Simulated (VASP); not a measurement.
# HgPt (P4/mmm) in VASP: a series of runs

The runs below take HgPt through single point, with PBEsol.

All numbers are computed with VASP 6.6.1; they aren't measurements. Logs are shortened: lines on timing, memory, paths and dates and some standing lists are left out, and cuts for length are marked.

### 1 The cell of the first run

The structure is tetragonal, space group P4/mmm (No. 123). Conventional cell: a = 2.882 Å, b = 2.882 Å, c = 3.710 Å, α = 90.00°, β = 90.00°, γ = 90.00°. Hg (site symmetry 4/mmm) has 8 Pt at 2.76 Å and 6 Hg at 2.88 to 3.71 Å within 3.8 Å. Pt (site symmetry 4/mmm) has 8 Hg at 2.76 Å and 6 Pt at 2.88 to 3.71 Å within 3.8 Å.

### 2 Single point, PBEsol (strain -0.030 along x and y, -0.030 along z)

File INCAR:

```
SYSTEM = HgPt
ALGO = Normal
EDIFF = 1E-6
ENCUT = 570
GGA = PS
GGA_COMPAT = .False.
ISIF = 2
ISMEAR = 0
LASPH = .True.
LCHARG = .True.
LELF = .True.
LREAL = .False.
LVHAR = .True.
LWAVE = .False.
NBANDS = 26
NELM = 120
PREC = Accurate
SIGMA = 0.15
```

File KPOINTS:

```
k-points
0
Gamma
  16 16 12
  0 0 0
```

File POSCAR:

```
HgPt
1.0
    2.8818700000      0.0000000000      0.0000000000
    0.0000000000      2.8818700000      0.0000000000
    0.0000000000      0.0000000000      3.7102500000
Hg Pt
1 1
Direct
    0.0000000000      0.0000000000      0.0000000000
    0.5000000000      0.5000000000      0.5000000000
```

Potentials or basis: VASP PAW PBE potentials, release 64 (Hg_sv_GW, Pt_sv_GW).

Run with:

```bash
$ cat potpaw_PBE.64/Hg_sv_GW/POTCAR potpaw_PBE.64/Pt_sv_GW/POTCAR > POTCAR
$ mpirun -np 1 vasp_std > vasp.out
```

OUTCAR:

```text
SYSTEM = HgPt
   EDIFF = 1E-6
   ENCUT = 570
   GGA = PS
   ISIF = 2
   ISMEAR = 0
   LASPH = .True.
   LREAL = .False.
   NELM = 120
   PREC = Accurate

 ion  position               nearest neighbor table
   1  0.000  0.000  0.000-   2 2.76   2 2.76   2 2.76   2 2.76   2 2.76   2 2.76   2 2.76   2 2.76

   2  0.500  0.500  0.500-   1 2.76   1 2.76   1 2.76   1 2.76   1 2.76   1 2.76   1 2.76   1 2.76

  LATTYP: Found a simple tetragonal cell.
 ALAT       =     2.8818700000
 C/A-ratio  =     1.2874453046

  Lattice vectors:

 A1 = (   2.8818700000,   0.0000000000,   0.0000000000)
 A2 = (   0.0000000000,   2.8818700000,   0.0000000000)
 A3 = (   0.0000000000,   0.0000000000,   3.7102500000)

Analysis of symmetry for initial positions (statically):
=====================================================================
 Subroutine PRICEL returns:
 Original cell was already a primitive cell.

 Routine SETGRP: Setting up the symmetry group for a
 simple tetragonal supercell.

 Subroutine GETGRP returns: Found 16 space group operations
 (whereof 16 operations were pure point group operations)
 out of a pool of 16 trial point group operations.

The static configuration has the point symmetry D_4h.

Analysis of symmetry for dynamics (positions and initial velocities):
=====================================================================
 Subroutine PRICEL returns:
 Original cell was already a primitive cell.

 Routine SETGRP: Setting up the symmetry group for a
 simple tetragonal supercell.

 Subroutine GETGRP returns: Found 16 space group operations
 (whereof 16 operations were pure point group operations)
 out of a pool of 16 trial point group operations.

The dynamic configuration has the point symmetry D_4h.

 Subroutine INISYM returns: Found 16 space group operations
 (whereof 16 operations are pure point group operations),
 and found     1 'primitive' translations

----------------------------------------------------------------------------------------

                                     Primitive cell

  volume of cell :      30.8143

  direct lattice vectors                    reciprocal lattice vectors
     2.881870000  0.000000000  0.000000000     0.346996915  0.000000000  0.000000000
     0.000000000  2.881870000  0.000000000     0.000000000  0.346996915  0.000000000
     0.000000000  0.000000000  3.710250000     0.000000000  0.000000000  0.269523617

  length of vectors
[... 80 lines left out ...]
   ENCUT  =  570.0 eV  41.89 Ry    6.47 a.u.   5.61  5.61  7.22*2*pi/ulx,y,z
   NELM   =    120;   NELMIN=  2; NELMDL= -5     # of ELM steps
   EDIFF  = 0.1E-05   stopping-criterion for ELM
   LREAL  =      F    real-space projection
   EDIFFG = 0.1E-04   stopping-criterion for IOM
   NSW    =      0    number of steps for IOM
   IBRION =     -1    ionic relax: 0-MD 1-quasi-New 2-CG
   NFREE  =      0    steps in history (QN), initial steepest desc. (CG)
   ISIF   =      2    stress and relaxation
   ISYM   =      2    0-nonsym 1-usesym 2-fastsym
   POTIM  = 0.5000    time-step for ionic-motion
   TEBEG  =    0.0;   TEEND  =   0.0 temperature during run
   PSTRESS=    0.0 pullay stress
   NELECT =      38.0000    total number of electrons
   NUPDOWN=      -1.0000    fix difference up-down
   EMIN   =  10.00;   EMAX   =-10.00  energy-range for DOS
   EFERMI =   0.00;   METHOD = LEGACY
   ISMEAR =     0;   SIGMA  =   0.15  broadening in eV -4-tet -1-fermi 0-gaus
   EFERMI_NEDOS =   21; number of points for ismear=-14 and -15
   IALGO  =     38    algorithm
   IMIX   =      4    mixing-type and parameters
     AMIX     =   0.40;   BMIX     =  1.00
     AMIX_MAG =   1.60;   BMIX_MAG =  1.00
  volume/ion in A,a.u.               =      15.41       103.97
  Fermi-wavevector in a.u.,A,eV,Ry     =   1.755572  3.317551 41.933619  3.082034
  Thomas-Fermi vector in A             =   2.825291
   LORBIT       =      0    0 simple, 1 ext, 2 COOP (PROOUT), +10 PAW based schemes
   GGA     = PS    functional components
   LHFCALC =     F    Hartree Fock is set to
   AEXX    =    0.0000 exact exchange contribution
   IVDW    =     0    specifies the selected vdW correction
   LEPSILON=     F    determine dielectric tensor
   LRPA    =     F    only Hartree local field effects (RPA)
 non-spin polarized calculation
 Gauss-broadening in eV      SIGMA  =   0.15
  energy-cutoff  :      570.00
  volume of cell :       30.81
 maximum number of plane-waves:       968
 NGX is ok and might be reduce to    24
   NGX = 11   NGY = 11   NGZ = 15

 number of electron      37.9999999 magnetization

 Free energy of the ion-electron system (eV)
  ---------------------------------------------------
  ext. energy  EPLUGINS =         0.00000000
  ---------------------------------------------------
  free energy    TOTEN  =        -7.33918861 eV

  energy without entropy =       -7.33371851  energy(sigma->0) =       -7.33645356

 E-fermi :  10.9792     XC(G=0): -14.1734

 val. band max:       10.9787031252   @ k =   0.5000   0.1250   0.5000
 cond. band min:      11.0037861785   @ k =   0.0625   0.0000   0.1667
 fundamental gap:      0.0250830534
 Fermi energy:        10.9792180273

 k-point     1 :       0.0000    0.0000    0.0000
  band No.  band energies     occupation
      1    -104.7820      2.00000
      2     -87.4702      2.00000
      3     -53.0769      2.00000
      4     -53.0678      2.00000
      5     -53.0678      2.00000
      6     -41.6575      2.00000
[... 685 lines left out ...]
     25      24.3036      0.00000
     26      25.1570      0.00000

 [... further k-points ...]

------------------------ aborting loop because EDIFF is reached ----------------------------------------

  FORCE on cell =-STRESS in cart. coord.  units (eV):
  Direction    XX          YY          ZZ          XY          YZ          ZX
  --------------------------------------------------------------------------------------
  -------------------------------------------------------------------------------------
  Total        4.7637091      4.7637091      4.9886445      0.0000000      0.0000000      0.0000000
  in kB      247.6873737    247.6873737    259.3828119      0.0000000      0.0000000      0.0000000
  external PRESSURE =     251.5858531 kB  Pullay stress =       0.0000000 kB

 VOLUME and BASIS-vectors are now :
 -----------------------------------------------------------------------------
  energy-cutoff  :      570.00
  volume of cell :       30.81
      direct lattice vectors                 reciprocal lattice vectors
     2.881870000  0.000000000  0.000000000     0.346996915  0.000000000  0.000000000
     0.000000000  2.881870000  0.000000000     0.000000000  0.346996915  0.000000000
     0.000000000  0.000000000  3.710250000     0.000000000  0.000000000  0.269523617

 POSITION                                       TOTAL-FORCE (eV/Angst)
 -----------------------------------------------------------------------------------
      0.00000      0.00000      0.00000         0.000000      0.000000      0.000000
      1.44094      1.44094      1.85512         0.000000      0.000000      0.000000
 -----------------------------------------------------------------------------------
    total drift:                                0.000000      0.000000     -0.000000

  FREE ENERGIE OF THE ION-ELECTRON SYSTEM (eV)
  ---------------------------------------------------
  free  energy   TOTEN  =        -7.3391886111 eV

  energy  without entropy=       -7.3337185117  energy(sigma->0) =       -7.33645356
```

OSZICAR:

```text
N       E                     dE             d eps       ncg     rms          rms(c)
DAV:   1     0.774756611594E+03    0.77476E+03   -0.24961E+04 16618   0.215E+03
DAV:   2     0.465010722737E+02   -0.72826E+03   -0.69720E+03 16428   0.784E+02
DAV:   3    -0.665031428150E+01   -0.53151E+02   -0.52006E+02 23480   0.218E+02
DAV:   4    -0.824470650140E+01   -0.15944E+01   -0.15894E+01 19890   0.419E+01
DAV:   5    -0.828892840737E+01   -0.44222E-01   -0.44208E-01 23116   0.738E+00    0.861E+01
DAV:   6    -0.740933423239E+01    0.87959E+00   -0.33563E+00 20116   0.130E+01    0.421E+01
DAV:   7    -0.738084471313E+01    0.28490E-01   -0.74734E-01 23426   0.149E+01    0.152E+01
DAV:   8    -0.734207519238E+01    0.38770E-01   -0.17185E-01 23324   0.650E+00    0.197E+00
DAV:   9    -0.733953905074E+01    0.25361E-02   -0.20499E-02 23708   0.243E+00    0.122E+00
DAV:  10    -0.733920747858E+01    0.33157E-03   -0.14943E-03 22784   0.765E-01    0.463E-01
DAV:  11    -0.733919110962E+01    0.16369E-04   -0.87022E-05 23826   0.123E-01    0.433E-02
DAV:  12    -0.733918866024E+01    0.24494E-05   -0.85107E-06 18884   0.327E-02    0.221E-02
DAV:  13    -0.733918861107E+01    0.49171E-07   -0.40125E-07 10604   0.891E-03
   1 F= -.73391886E+01 E0= -.73364536E+01  d E =-.547010E-02
```

Wall time 2.3 min (1 thread of Intel Xeon Platinum 8488C (Sapphire Rapids), shared host); peak memory 0.44 GiB.

What came out:

```
Free energy            : -7.3392 eV
Pressure               : 25.2 GPa
Band gap on the k mesh : zero (bands 19 and 20 overlap by 4.19 eV)
```

Levels at points of the mesh, in eV from the Fermi level:
```csv
k point,band 16,band 17,band 18,band 19,band 20,band 21,band 22,band 23
"(0.00, 0.00, 0.00)",-3.37,-1.31,-1.31,-1.06,1.30,7.64,8.42,8.42
"(0.50, 0.00, 0.00)",-4.61,-3.63,-2.89,-2.09,0.86,9.28,10.29,10.94
"(0.50, 0.50, 0.00)",-1.61,-1.61,-0.59,-0.59,-0.06,4.76,5.93,9.68
"(0.00, 0.00, 0.50)",-5.22,-2.81,-2.68,-2.68,-1.31,14.29,14.29,14.58
"(0.50, 0.00, 0.50)",-2.46,-1.76,-1.74,-1.30,-1.19,3.15,3.60,12.71
"(0.50, 0.50, 0.50)",-5.24,-2.01,-0.05,1.98,5.45,6.27,6.27,6.35
```

Caveat: the cell differs from its parent crystal (strain -0.030 along x and y, -0.030 along z); the cell stands under pressure; the PAW data sets were made with another functional, which shifts forces and pressure a little; spin-orbit coupling is left out, which moves the levels of the heavy elements.

### 3 Single point, PBEsol (strain -0.015 along x and y, +0.000 along z)

File INCAR:

```
ALGO = Normal ; EDIFF = 1E-6
ENCUT = 570 ; GGA = PS
GGA_COMPAT = F ; ISIF = 2
ISMEAR = 0 ; LASPH = T
LCHARG = F ; LREAL = F
LWAVE = F ; NBANDS = 26
NELM = 120 ; PREC = Accurate
SIGMA = 0.15
```

File KPOINTS:

```
k-points
0
Gamma
  16 16 12
```

File POSCAR:

```
HgPt
1.0
    2.9264350000      0.0000000000      0.0000000000
    0.0000000000      2.9264350000      0.0000000000
    0.0000000000      0.0000000000      3.8250000000
Hg Pt
1 1
Direct
    0.0000000000      0.0000000000      0.0000000000
    0.5000000000      0.5000000000      0.5000000000
```

Potentials or basis: VASP PAW PBE potentials, release 64 (Hg_sv_GW, Pt_sv_GW).

Run with:

```bash
$ cat potpaw_PBE.64/Hg_sv_GW/POTCAR potpaw_PBE.64/Pt_sv_GW/POTCAR > POTCAR
$ mpirun -np 1 vasp_std > vasp.out
```

Run time: 2.2 min. Hardware: 1 thread of AMD EPYC 9R45 (Zen 5), shared host; peak memory 0.43 GiB.

It converged, with:

* Free energy: -7.5503 eV
* Pressure: 8.7 GPa
* Band gap on the k mesh: zero (bands 19 and 20 overlap by 4.01 eV)

Levels at points of the mesh, in eV from the Fermi level:
```
           k point  band 15  band 16  band 17  band 18  band 19  band 20  band 21  band 22  band 23  band 24
(0.00, 0.00, 0.00)    -4.18    -3.17    -1.20    -1.20    -0.91     1.26     6.81     8.50     8.50    13.91
(0.50, 0.00, 0.00)    -4.32    -4.13    -3.47    -2.53    -1.82     0.90     8.76     9.71    10.33    10.96
(0.50, 0.50, 0.00)    -1.58    -1.58    -1.47    -0.25    -0.25     0.03     4.35     5.63     9.38     9.97
(0.00, 0.00, 0.50)    -6.39    -4.72    -2.60    -2.34    -2.34    -1.10    13.80    13.80    14.44    14.59
(0.50, 0.00, 0.50)    -3.76    -2.12    -1.63    -1.42    -1.20    -1.09     2.79     3.32    12.91    13.28
(0.50, 0.50, 0.50)    -4.71    -4.71    -1.83     0.03     1.89     5.29     6.07     6.07     6.07     6.07
```

Caveat: the cell differs from its parent crystal (strain -0.015 along x and y, +0.000 along z); the cell stands under pressure; the PAW data sets were made with another functional, which shifts forces and pressure a little; spin-orbit coupling is left out, which moves the levels of the heavy elements.

### 4 Single point, PBEsol (strain -0.030 along x and y, +0.000 along z)

File INCAR:

```
PREC = Accurate
ENCUT = 570
EDIFF = 1E-6
ISMEAR = 0
SIGMA = 0.15
LREAL = F
LASPH = T
NELM = 120
ALGO = Normal
ISIF = 2
LWAVE = F
LCHARG = T
GGA = PS
LELF = T
LVHAR = T
NBANDS = 26
GGA_COMPAT = F
```

File KPOINTS:

```
Automatic mesh
0
Gamma
  16 16 12
```

File POSCAR:

```
HgPt
1.0
    2.8818700000      0.0000000000      0.0000000000
    0.0000000000      2.8818700000      0.0000000000
    0.0000000000      0.0000000000      3.8250000000
Hg Pt
1 1
Direct
    0.0000000000      0.0000000000      0.0000000000
    0.5000000000      0.5000000000      0.5000000000
```

Run with:

```bash
$ cat potpaw_PBE.64/Hg_sv_GW/POTCAR potpaw_PBE.64/Pt_sv_GW/POTCAR > POTCAR
$ mpirun -np 1 vasp_std > vasp.out
```

It took 2 min on 1 thread of AMD EPYC 9R45 (Zen 5), shared host; peak memory 0.42 GiB.

It converged, with:

```yaml
Free_energy: -7.4675 eV
Pressure: 16.3 GPa
Band_gap_on_the_k_mesh: zero (bands 19 and 20 overlap by 4.14 eV)
```

Stress tensor (GPa, compression positive):
```
16.61  0.00  0.00
 0.00 16.61  0.00
 0.00  0.00 15.62
```

Levels at points of the mesh, in eV from the Fermi level:
| k point | band 16 | band 17 | band 18 | band 19 | band 20 | band 21 | band 22 | band 23 |
| --- | --- | --- | --- | --- | --- | --- | --- | --- |
| (0.00, 0.00, 0.00) | -3.33 | -1.21 | -1.21 | -0.89 | 0.99 | 6.88 | 8.75 | 8.75 |
| (0.50, 0.00, 0.00) | -4.34 | -3.40 | -2.62 | -1.87 | 1.05 | 8.74 | 9.72 | 10.42 |
| (0.50, 0.50, 0.00) | -1.62 | -1.46 | -0.27 | -0.27 | 0.13 | 4.65 | 6.04 | 9.36 |
| (0.00, 0.00, 0.50) | -4.98 | -2.82 | -2.40 | -2.40 | -1.07 | 14.11 | 14.11 | 14.71 |
| (0.50, 0.00, 0.50) | -2.30 | -1.68 | -1.53 | -1.22 | -1.10 | 2.92 | 3.55 | 12.93 |
| (0.50, 0.50, 0.50) | -4.91 | -1.96 | 0.14 | 2.13 | 5.63 | 6.11 | 6.11 | 6.20 |

Caveat: the cell differs from its parent crystal (strain -0.030 along x and y, +0.000 along z); the cell stands under pressure; the PAW data sets were made with another functional, which shifts forces and pressure a little; spin-orbit coupling is left out, which moves the levels of the heavy elements.

### 5 Single point, PBEsol (strain +0.000 along x and y, -0.030 along z)

File INCAR:

```
SYSTEM = HgPt
PREC = Accurate
ENCUT = 570
EDIFF = 1E-6
ISMEAR = 0
SIGMA = 0.15
LREAL = .FALSE.
LASPH = .TRUE.
NELM = 120
ALGO = Normal
ISIF = 2
LWAVE = .FALSE.
LCHARG = .FALSE.
GGA = PS
NBANDS = 26
GGA_COMPAT = .FALSE.
```

File KPOINTS:

```
Automatic mesh
0
G
  16 16 12
  0 0 0
```

File POSCAR:

```
HgPt
1.0
    2.9710000000      0.0000000000      0.0000000000
    0.0000000000      2.9710000000      0.0000000000
    0.0000000000      0.0000000000      3.7102500000
Hg Pt
1 1
Direct
    0.0000000000      0.0000000000      0.0000000000
    0.5000000000      0.5000000000      0.5000000000
```

Run with:

```bash
$ cat potpaw_PBE.64/Hg_sv_GW/POTCAR potpaw_PBE.64/Pt_sv_GW/POTCAR > POTCAR
$ mpirun -np 1 vasp_std > vasp.out
```

It took 2 min on 1 thread of Intel Xeon Platinum 8488C (Sapphire Rapids), shared host; peak memory 0.46 GiB.

The run converged. Its results:

| Quantity | Value |
| --- | --- |
| Free energy | -7.5414 eV |
| Pressure | 8.9 GPa |
| Band gap on the k mesh | zero (bands 19 and 20 overlap by 3.96 eV) |

Stress tensor (GPa, compression positive):
```
 7.95  0.00  0.00
 0.00  7.95  0.00
 0.00  0.00 10.68
```

Levels at points of the mesh, in eV from the Fermi level:
```csv
k point,band 15,band 16,band 17,band 18,band 19,band 20,band 21,band 22,band 23,band 24
"(0.00, 0.00, 0.00)",-4.08,-3.11,-1.31,-1.31,-1.11,1.82,7.44,7.93,7.93,13.99
"(0.50, 0.00, 0.00)",-4.24,-4.19,-3.77,-2.74,-1.99,0.56,9.32,10.25,10.75,11.26
"(0.50, 0.50, 0.00)",-1.67,-1.57,-1.57,-0.55,-0.55,-0.27,4.15,5.13,9.72,10.13
"(0.00, 0.00, 0.50)",-6.27,-4.73,-2.57,-2.57,-2.38,-1.36,13.67,13.67,14.00,14.30
"(0.50, 0.00, 0.50)",-3.65,-2.10,-1.66,-1.53,-1.29,-1.18,2.88,3.15,12.66,12.99
"(0.50, 0.50, 0.50)",-4.84,-4.84,-1.77,-0.26,1.53,4.80,6.01,6.01,6.24,6.24
```

Caveat: the cell differs from its parent crystal (strain +0.000 along x and y, -0.030 along z); the cell stands under pressure; the PAW data sets were made with another functional, which shifts forces and pressure a little; spin-orbit coupling is left out, which moves the levels of the heavy elements.

### 6 Overview

| cell | gap on the mesh (eV) | pressure (GPa) |
| --- | --- | --- |
| a = 2.882, b = 2.882, c = 3.710 Å, 2 atoms | none | 25.2 |
| a = 2.926, b = 2.926, c = 3.825 Å, 2 atoms | none | 8.7 |
| a = 2.882, b = 2.882, c = 3.825 Å, 2 atoms | none | 16.3 |
| a = 2.971, b = 2.971, c = 3.710 Å, 2 atoms | none | 8.9 |

Alike in all rows: task single point; level PBEsol; potentials or basis VASP PAW PBE potentials, release 64 (Hg_sv_GW, Pt_sv_GW); no spin polarisation; k mesh 16 × 16 × 12; cutoff (eV) 570; smearing gaussian 0.15 eV.

Caveats: the cell stands under pressure; the PAW data sets were made with another functional, which shifts forces and pressure a little; spin-orbit coupling is left out, which moves the levels of the heavy elements.

Absolute energies hang on the potentials; compare differences alone.

The gap in the log of VASP goes by the Fermi energy; the results here count the filled bands.